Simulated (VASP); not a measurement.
# NbSi2: a set of VASP runs, part 3 of 4

Aim: see what NbSi2 gives as the level of theory, the job and the settings change. The start is a cell from a database of measured crystal structures.

VASP 6.6.1, plane waves and PAW; the level of theory is named at each step.

Still holding for the runs below: This run has no spin polarisation. Its electron count is odd, so without a moment it is a metal by construction. The k-mesh is coarse for a metal.

So far, pressure (GPa): step 2 (reference run, PBE) -0.252; step 3 (relaxing cell and atoms (LDA + U, through ASE)) -0.0398.

**4. Volume scan with r2SCAN**

This step: r2SCAN; plane waves and PAW (Nb_sv, Si) (VASP 6.6.1).

An equation of state needs energies on both sides of the minimum, all on one mesh and cutoff. r2SCAN adds the kinetic-energy density, costs more than a GGA and is run with LASPH.

Input file INCAR:

```
SYSTEM = NbSi2
PREC = Accurate
ENCUT = 400
EDIFF = 1E-06
NELM = 100
ISMEAR = 0
SIGMA = 0.05
LREAL = .FALSE.
ALGO = Normal
METAGGA = R2SCAN
LASPH = .TRUE.
NBANDS = 40
LORBIT = 11
LWAVE = .FALSE.
LCHARG = .FALSE.
KPAR = 4
ISIF = 2
```

Input file POSCAR:

```
NbSi2
1.0
    4.7206254579      0.0000000000      0.0000000000
   -2.3603127290      4.0881815683      0.0000000000
    0.0000000000      0.0000000000      6.4574316287
Nb Si
3 6
Direct
    0.0000000000      0.5000000000      0.1666666667
    0.5000000000      0.5000000000      0.8333333333
    0.5000000000      0.0000000000      0.5000000000
    0.3198000000      0.1599000000      0.1666666667
    0.1599000000      0.8401000000      0.8333333333
    0.8401000000      0.6802000000      0.5000000000
    0.6802000000      0.8401000000      0.1666666667
    0.8401000000      0.1599000000      0.8333333333
    0.1599000000      0.3198000000      0.5000000000
```

Input file KPOINTS:

```
Automatic mesh
0
Gamma
5 5 3
0 0 0
```

PAW data sets: Nb_sv and Si (PBE family, release 64).

Run with:

```
$ mpirun -np 4 vasp_std
```

Log:

```text
[banner, memory and clock lines left out]
running    4 mpi-ranks, on    1 nodes
 distrk:  each k-point on    1 cores,    4 groups
 distr:  one band on    1 cores,    1 groups

 POSCAR found type information on POSCAR NbSi
 POSCAR found :  2 types and       9 ions
 [... a notice as in an earlier step ...]

 LDA part: xc-table for (None), standard interpolation
 POSCAR, INCAR and KPOINTS ok, starting setup
 FFT: planning ... GRIDC
 FFT: planning ... GRID_SOFT
 FFT: planning ... GRID
 WAVECAR not read
 entering main loop
       N       E                     dE             d eps       ncg     rms          rms(c)
DAV:   1     0.390922875620E+03    0.39092E+03   -0.28121E+04   808   0.129E+03
DAV:   2    -0.107597427798E+03   -0.49852E+03   -0.47992E+03  1008   0.463E+02
DAV:   3    -0.150831449681E+03   -0.43234E+02   -0.42361E+02  1488   0.966E+01
DAV:   4    -0.153737369179E+03   -0.29059E+01   -0.28901E+01  1200   0.219E+01
DAV:   5    -0.153916852174E+03   -0.17948E+00   -0.17922E+00  1384   0.631E+00    0.246E+01
DAV:   6    -0.131616265126E+03    0.22301E+02   -0.11174E+01  1216   0.261E+01    0.823E+00
DAV:   7    -0.131695788636E+03   -0.79524E-01   -0.73695E-01  1232   0.512E+00    0.436E+00
DAV:   8    -0.131725075878E+03   -0.29287E-01   -0.16833E-01  1280   0.198E+00    0.535E-01
DAV:   9    -0.131723869961E+03    0.12059E-02   -0.20987E-02  1160   0.670E-01    0.489E-01
DAV:  10    -0.131724057689E+03   -0.18773E-03   -0.18868E-03  1224   0.199E-01    0.359E-01
DAV:  11    -0.131724665915E+03   -0.60823E-03   -0.19851E-03   960   0.313E-01    0.121E-01
DAV:  12    -0.131724599290E+03    0.66625E-04   -0.27503E-04  1184   0.110E-01    0.238E-02
DAV:  13    -0.131724606799E+03   -0.75090E-05   -0.33830E-05  1224   0.376E-02    0.135E-02
DAV:  14    -0.131724610894E+03   -0.40949E-05   -0.58346E-06   896   0.145E-02    0.338E-03
DAV:  15    -0.131724610517E+03    0.37725E-06   -0.58821E-07   640   0.595E-03
   1 F= -.13172461E+03 E0= -.13172340E+03  d E =-.241113E-02
```

The job ended after 99 s (4 MPI ranks of AMD EPYC 7R43, shared host; peak memory 0.71 GiB; 6.2 min of CPU time).

OUTCAR, selected parts (step 4):

```text
  LATTYP: Found a hexagonal cell.
 ALAT       =     4.7206254579
 C/A-ratio  =     1.3679186553

 Found     10 irreducible k-points:

   k-points           NKPTS =     10   k-points in BZ     NKDIM =     10   number of bands    NBANDS=     40

   dimension x,y,z NGX =    32 NGY =   32 NGZ =   42
   dimension x,y,z NGXF=    64 NGYF=   64 NGZF=   84

   ENCUT  =  400.0 eV  29.40 Ry    5.42 a.u.   7.70  7.70 10.53*2*pi/ulx,y,z

   NELECT =      63.0000    total number of electrons

 E-fermi :  12.1568

 k-point     1 :       0.0000    0.0000    0.0000
  band No.  band energies     occupation
    ...
     28       9.7631      2.00000
     29       9.7900      2.00000
     30       9.9493      2.00000
     31       9.9493      2.00000
     32      10.9367      2.00000
     33      13.0685      0.00000
     34      15.7826      0.00000
     35      15.9527      0.00000
     36      15.9529      0.00000
     37      16.0547      0.00000
    ...

 k-point     2 :       0.2000   -0.0000    0.0000
  band No.  band energies     occupation
    ...
     28       9.9614      2.00000
     29      10.1552      2.00000
     30      10.1727      2.00000
     31      10.5388      2.00000
     32      10.6981      2.00000
     33      12.7822      0.00000
     34      14.5372      0.00000
     35      14.8323      0.00000
     36      15.2484      0.00000
     37      15.4270      0.00000
    ...

  Total        7.4268279      7.4268279      8.7310999     -0.0000000      0.0000000      0.0000000
  in kB       95.4826376     95.4826376    112.2509445     -0.0000000      0.0000000      0.0000000
  external PRESSURE =     101.0720733 kB  Pullay stress =       0.0000000 kB

  energy-cutoff  :      400.00
  volume of cell :      124.62
      direct lattice vectors                 reciprocal lattice vectors
     4.720625458  0.000000000  0.000000000     0.211836336  0.122303766  0.000000000
    -2.360312729  4.088181568  0.000000000     0.000000000  0.244607531  0.000000000
     0.000000000  0.000000000  6.457431629     0.000000000  0.000000000  0.154860331

 POSITION                                       TOTAL-FORCE (eV/Angst)
 -----------------------------------------------------------------------------------
     -1.18016      2.04409      1.07624        -0.000000      0.000000     -0.000000
      1.18016      2.04409      5.38119        -0.000000      0.000000      0.000000
      2.36031      0.00000      3.22872        -0.000000      0.000000     -0.000000
      1.13224      0.65370      1.07624        -0.187397     -0.108194     -0.000000
     -1.22807      3.43448      5.38119        -0.187397      0.108194      0.000000
      2.36031      2.78078      3.22872        -0.000000      0.216388     -0.000000
      1.22807      3.43448      1.07624         0.187397      0.108194      0.000000
      3.58838      0.65370      5.38119         0.187397     -0.108194     -0.000000
     -0.00000      1.30740      3.22872         0.000000     -0.216388      0.000000
 -----------------------------------------------------------------------------------
    total drift:                                0.000000     -0.000000      0.000001

  FREE ENERGIE OF THE ION-ELECTRON SYSTEM (eV)
  ---------------------------------------------------
  free  energy   TOTEN  =      -131.7246105166 eV

  energy  without entropy=     -131.7221993915  energy(sigma->0) =     -131.72340495

 total charge
# of ion       s       p       d       tot
------------------------------------------
    1        2.161   6.049   2.637  10.847
    2        2.161   6.049   2.637  10.847
    3        2.161   6.049   2.637  10.847
    4        0.750   0.917   0.000   1.667
    5        0.750   0.917   0.000   1.667
    6        0.750   0.917   0.000   1.667
    7        0.750   0.917   0.000   1.667
    8        0.750   0.917   0.000   1.667
    9        0.750   0.917   0.000   1.667
--------------------------------------------------
tot         10.980  23.650   7.911  42.541

[... 2 parts as in an earlier step ...]

[... 7 further parts left out ...]
```

The PAW data sets were made with PBE, which is usual practice but a small mismatch for other functionals. The scan keeps the cell's shape and the fractional positions fixed.

This step gave:

```
SCF cycles              : 15
electrons               : 63
bands                   : 40
irreducible k-points    : 10
symmetry operations     : 12
free energy (TOTEN)     : -131.7246 eV
energy at zero smearing : -131.7234 eV
Fermi energy            : 12.16 eV
pressure                : 10.11 GPa
```

Force by atom:

```csv
atom,x (eV/Å),y (eV/Å),z (eV/Å),size
Nb1,0.000,0.000,0.000,0.000
Nb2,0.000,0.000,0.000,0.000
Nb3,0.000,0.000,0.000,0.000
Si4,-0.187,-0.108,0.000,0.216
Si5,-0.187,0.108,0.000,0.216
Si6,0.000,0.216,0.000,0.216
Si7,0.187,0.108,0.000,0.216
Si8,0.187,-0.108,0.000,0.216
Si9,0.000,-0.216,0.000,0.216
```

The pressure here is 10.11 GPa.

**5. Volume scan with r2SCAN (run 2)**

INCAR is that of step 4.

POSCAR, as its differences from that of step 4:

```diff
@@ -2,5 +2,5 @@
 1.0
-    4.7206254579      0.0000000000      0.0000000000
-   -2.3603127290      4.0881815683      0.0000000000
-    0.0000000000      0.0000000000      6.4574316287
+    4.7538703945      0.0000000000      0.0000000000
+   -2.3769351972      4.1169725279      0.0000000000
+    0.0000000000      0.0000000000      6.5029079976
 Nb Si
```

KPOINTS is that of step 4.

Run with:

```
$ mpirun -np 4 vasp_std
```

Log:

```text
[... set-up lines as in an earlier step ...]
 entering main loop
       N       E                     dE             d eps       ncg     rms          rms(c)
DAV:   1     0.393788531866E+03    0.39379E+03   -0.28282E+04   816   0.128E+03
DAV:   2    -0.109329242813E+03   -0.50312E+03   -0.48437E+03  1040   0.463E+02
DAV:   3    -0.150674797073E+03   -0.41346E+02   -0.40544E+02  1440   0.955E+01
DAV:   4    -0.153935509916E+03   -0.32607E+01   -0.32395E+01  1248   0.230E+01
DAV:   5    -0.154119274016E+03   -0.18376E+00   -0.18344E+00  1288   0.648E+00    0.238E+01
DAV:   6    -0.131737509095E+03    0.22382E+02   -0.11177E+01  1208   0.262E+01    0.793E+00
DAV:   7    -0.131825812667E+03   -0.88304E-01   -0.73728E-01  1240   0.508E+00    0.427E+00
DAV:   8    -0.131857908401E+03   -0.32096E-01   -0.16840E-01  1272   0.201E+00    0.521E-01
DAV:   9    -0.131856471720E+03    0.14367E-02   -0.21900E-02  1176   0.672E-01    0.483E-01
DAV:  10    -0.131856619358E+03   -0.14764E-03   -0.16059E-03  1248   0.182E-01    0.377E-01
DAV:  11    -0.131857230933E+03   -0.61157E-03   -0.20262E-03   960   0.313E-01    0.113E-01
DAV:  12    -0.131857151882E+03    0.79051E-04   -0.37752E-04  1192   0.118E-01    0.275E-02
DAV:  13    -0.131857159145E+03   -0.72625E-05   -0.38331E-05  1240   0.370E-02    0.116E-02
DAV:  14    -0.131857164226E+03   -0.50816E-05   -0.63076E-06   880   0.145E-02    0.322E-03
DAV:  15    -0.131857163994E+03    0.23222E-06   -0.74385E-07   640   0.620E-03
   1 F= -.13185716E+03 E0= -.13185596E+03  d E =-.240036E-02
```

Run time: 89 s. Hardware: 4 MPI ranks; peak memory 0.74 GiB.

Parts of OUTCAR (step 5):

```text
   ENCUT  =  400.0 eV  29.40 Ry    5.42 a.u.   7.75  7.75 10.60*2*pi/ulx,y,z

   NELECT =      63.0000    total number of electrons

 E-fermi :  11.8663

 k-point     1 :       0.0000    0.0000    0.0000
  band No.  band energies     occupation
    ...
     28       9.5081      2.00000
     29       9.5081      2.00000
     30       9.6972      2.00000
     31       9.6972      2.00000
     32      10.6315      2.00000
     33      12.7717      0.00000
     34      15.3897      0.00000
     35      15.5749      0.00000
     36      15.5752      0.00000
     37      15.6977      0.00000
    ...

  Total        4.1726992      4.1726992      4.7865569      0.0000000     -0.0000000      0.0000000
  in kB       52.5284692     52.5284692     60.2560829      0.0000000     -0.0000000      0.0000000
  external PRESSURE =      55.1043405 kB  Pullay stress =       0.0000000 kB

 POSITION                                       TOTAL-FORCE (eV/Angst)
 -----------------------------------------------------------------------------------
     -1.18847      2.05849      1.08382         0.000000      0.000000      0.000000
      1.18847      2.05849      5.41909         0.000000      0.000000     -0.000000
      2.37694      0.00000      3.25145         0.000000      0.000000      0.000000
      1.14022      0.65830      1.08382        -0.183906     -0.106178     -0.000000
     -1.23672      3.45867      5.41909        -0.183906      0.106178      0.000000
      2.37694      2.80036      3.25145         0.000000      0.212356     -0.000000
      1.23672      3.45867      1.08382         0.183906      0.106178     -0.000000
      3.61365      0.65830      5.41909         0.183906     -0.106178      0.000000
      0.00000      1.31661      3.25145        -0.000000     -0.212356      0.000000
 -----------------------------------------------------------------------------------
    total drift:                                0.000000     -0.000000     -0.000001

  FREE ENERGIE OF THE ION-ELECTRON SYSTEM (eV)
  ---------------------------------------------------
  free  energy   TOTEN  =      -131.8571639941 eV

  energy  without entropy=     -131.8547636308  energy(sigma->0) =     -131.85596381

[... 4 parts as in an earlier step ...]

[... 12 further parts left out ...]
```

Numbers from this step:

```
free energy (TOTEN)     : -131.8572 eV
energy at zero smearing : -131.8560 eV
Fermi energy            : 11.87 eV
pressure                : 5.510 GPa
```

Force by atom:

```csv
atom,x (eV/Å),y (eV/Å),z (eV/Å),size
Nb1,0.000,0.000,0.000,0.000
Nb2,0.000,0.000,0.000,0.000
Nb3,0.000,0.000,0.000,0.000
Si4,-0.184,-0.106,0.000,0.212
Si5,-0.184,0.106,0.000,0.212
Si6,0.000,0.212,0.000,0.212
Si7,0.184,0.106,0.000,0.212
Si8,0.184,-0.106,0.000,0.212
Si9,0.000,-0.212,0.000,0.212
```

The pressure falls from 10.11 to 5.51 GPa.

The run ends at a pressure of 5.51 GPa, with forces up to 0.21 eV/Å.

**6. Volume scan with r2SCAN (run 3)**

INCAR is that of step 5.

POSCAR, as its differences from that of step 5:

```diff
@@ -2,5 +2,5 @@
 1.0
-    4.7538703945      0.0000000000      0.0000000000
-   -2.3769351972      4.1169725279      0.0000000000
-    0.0000000000      0.0000000000      6.5029079976
+    4.7866567436      0.0000000000      0.0000000000
+   -2.3933283718      4.1453663391      0.0000000000
+    0.0000000000      0.0000000000      6.5477570562
 Nb Si
```

KPOINTS is that of step 5.

Run with:

```
$ mpirun -np 4 vasp_std
```

Log:

```text
[... set-up lines as in an earlier step ...]
 entering main loop
       N       E                     dE             d eps       ncg     rms          rms(c)
DAV:   1     0.388959672276E+03    0.38896E+03   -0.28183E+04   800   0.128E+03
DAV:   2    -0.107784613620E+03   -0.49674E+03   -0.47901E+03  1016   0.464E+02
DAV:   3    -0.150875756336E+03   -0.43091E+02   -0.42244E+02  1456   0.958E+01
DAV:   4    -0.154065538007E+03   -0.31898E+01   -0.31673E+01  1240   0.229E+01
[...]
DAV:  13    -0.131917356603E+03   -0.11253E-04   -0.35880E-05  1120   0.392E-02    0.174E-02
DAV:  14    -0.131917360089E+03   -0.34853E-05   -0.57804E-06   920   0.157E-02    0.310E-03
DAV:  15    -0.131917359581E+03    0.50765E-06   -0.12412E-06   640   0.777E-03
   1 F= -.13191736E+03 E0= -.13191616E+03  d E =-.239571E-02
```

Wall time 96 s (4 MPI ranks); peak memory 0.8 GiB.

OUTCAR, selected parts (step 6):

```text
  Total        1.1277143      1.1277143      1.0856412     -0.0000000      0.0000000      0.0000000
  in kB       13.9066298     13.9066298     13.3877971     -0.0000000      0.0000000      0.0000000
  external PRESSURE =      13.7336856 kB  Pullay stress =       0.0000000 kB

 POSITION                                       TOTAL-FORCE (eV/Angst)
 -----------------------------------------------------------------------------------
     -1.19666      2.07268      1.09129        -0.000000      0.000000      0.000000
      1.19666      2.07268      5.45646        -0.000000      0.000000      0.000000
      2.39333      0.00000      3.27388        -0.000000      0.000000      0.000000
      1.14808      0.66284      1.09129        -0.179713     -0.103757      0.000000
     -1.24525      3.48252      5.45646        -0.179713      0.103757     -0.000000
      2.39333      2.81968      3.27388        -0.000000      0.207515     -0.000000
      1.24525      3.48252      1.09129         0.179713      0.103757      0.000000
      3.63858      0.66284      5.45646         0.179713     -0.103757     -0.000000
      0.00000      1.32569      3.27388        -0.000000     -0.207515     -0.000000
 -----------------------------------------------------------------------------------
    total drift:                               -0.000000      0.000000      0.000001

  FREE ENERGIE OF THE ION-ELECTRON SYSTEM (eV)
  ---------------------------------------------------
  free  energy   TOTEN  =      -131.9173595809 eV

  energy  without entropy=     -131.9149638708  energy(sigma->0) =     -131.91616173

[... 1 part as in an earlier step ...]

[... 2 further parts left out ...]
[key lines of the parts left out:]
E-fermi :  11.5857
```

The pressure falls from 5.51 to 1.37 GPa.

The run ends at a pressure of 1.37 GPa, with forces up to 0.21 eV/Å.

**7. Volume scan with r2SCAN (run 4)**

INCAR is that of step 6.

POSCAR, as its differences from that of step 6:

```diff
@@ -2,5 +2,5 @@
 1.0
-    4.7866567436      0.0000000000      0.0000000000
-   -2.3933283718      4.1453663391      0.0000000000
-    0.0000000000      0.0000000000      6.5477570562
+    4.8190000000      0.0000000000      0.0000000000
+   -2.4095000000      4.1733764208      0.0000000000
+    0.0000000000      0.0000000000      6.5920000000
 Nb Si
```

KPOINTS is that of step 6.

Run with:

```
$ mpirun -np 4 vasp_std
```

Log:

```text
[... set-up lines as in an earlier step ...]
 entering main loop
       N       E                     dE             d eps       ncg     rms          rms(c)
DAV:   1     0.376075551524E+03    0.37608E+03   -0.28196E+04   816   0.128E+03
DAV:   2    -0.109765934983E+03   -0.48584E+03   -0.46913E+03  1032   0.457E+02
DAV:   3    -0.150832427420E+03   -0.41066E+02   -0.40291E+02  1440   0.938E+01
DAV:   4    -0.154168574790E+03   -0.33361E+01   -0.33191E+01  1256   0.235E+01
[...]
DAV:  13    -0.131912835799E+03   -0.10871E-04   -0.26044E-05  1008   0.342E-02    0.155E-02
DAV:  14    -0.131912839820E+03   -0.40219E-05   -0.48200E-06   912   0.145E-02    0.255E-03
DAV:  15    -0.131912839343E+03    0.47766E-06   -0.10573E-06   640   0.612E-03
   1 F= -.13191284E+03 E0= -.13191164E+03  d E =-.239467E-02
```

Elapsed: 98 s, on 4 MPI ranks; peak memory 0.75 GiB.

OUTCAR, selected parts (step 7):

```text
  Total       -1.7056741     -1.7056741     -2.3796701     -0.0000000     -0.0000000      0.0000000
  in kB      -20.6131785    -20.6131785    -28.7584618     -0.0000000     -0.0000000      0.0000000
  external PRESSURE =     -23.3282729 kB  Pullay stress =       0.0000000 kB

 POSITION                                       TOTAL-FORCE (eV/Angst)
 -----------------------------------------------------------------------------------
     -1.20475      2.08669      1.09867        -0.000000      0.000000      0.000000
      1.20475      2.08669      5.49333         0.000000      0.000000      0.000000
      2.40950      0.00000      3.29600         0.000000      0.000000      0.000000
      1.15584      0.66732      1.09867        -0.174702     -0.100864     -0.000000
     -1.25366      3.50605      5.49333        -0.174702      0.100864     -0.000000
      2.40950      2.83873      3.29600         0.000000      0.201729      0.000000
      1.25366      3.50605      1.09867         0.174702      0.100864     -0.000000
      3.66316      0.66732      5.49333         0.174702     -0.100864     -0.000000
      0.00000      1.33465      3.29600         0.000000     -0.201729      0.000000
 -----------------------------------------------------------------------------------
    total drift:                               -0.000000      0.000000      0.000001

  FREE ENERGIE OF THE ION-ELECTRON SYSTEM (eV)
  ---------------------------------------------------
  free  energy   TOTEN  =      -131.9128393428 eV

  energy  without entropy=     -131.9104446693  energy(sigma->0) =     -131.91164201

[... 2 parts as in an earlier step ...]

[... 1 further part left out ...]
[key lines of the parts left out:]
E-fermi :  11.3143
```

The pressure falls from 1.37 to -2.33 GPa, so it vanishes between these two volumes.

(Part 3 of 4 ends here.)

[Lines on the potential files, build, host, timing and source positions are cut from VASP's logs without a mark.]

[Logs are printed without paths, hosts, clocks, repeated set-up lines and the standing remarks that a program may print on its own settings, such as how far it seeks lower states.]

[Hosts, paths, dates, database ids (printed as entryN), source tags and the programs' standing remarks are cut or masked in the printed files.]

[A measured line is paired with the nearest computed mode of its activity, which favours agreement.]

[In band tables of VASP the shares of atoms and orbitals are scaled to a sum of 1 inside the atoms' spheres.]
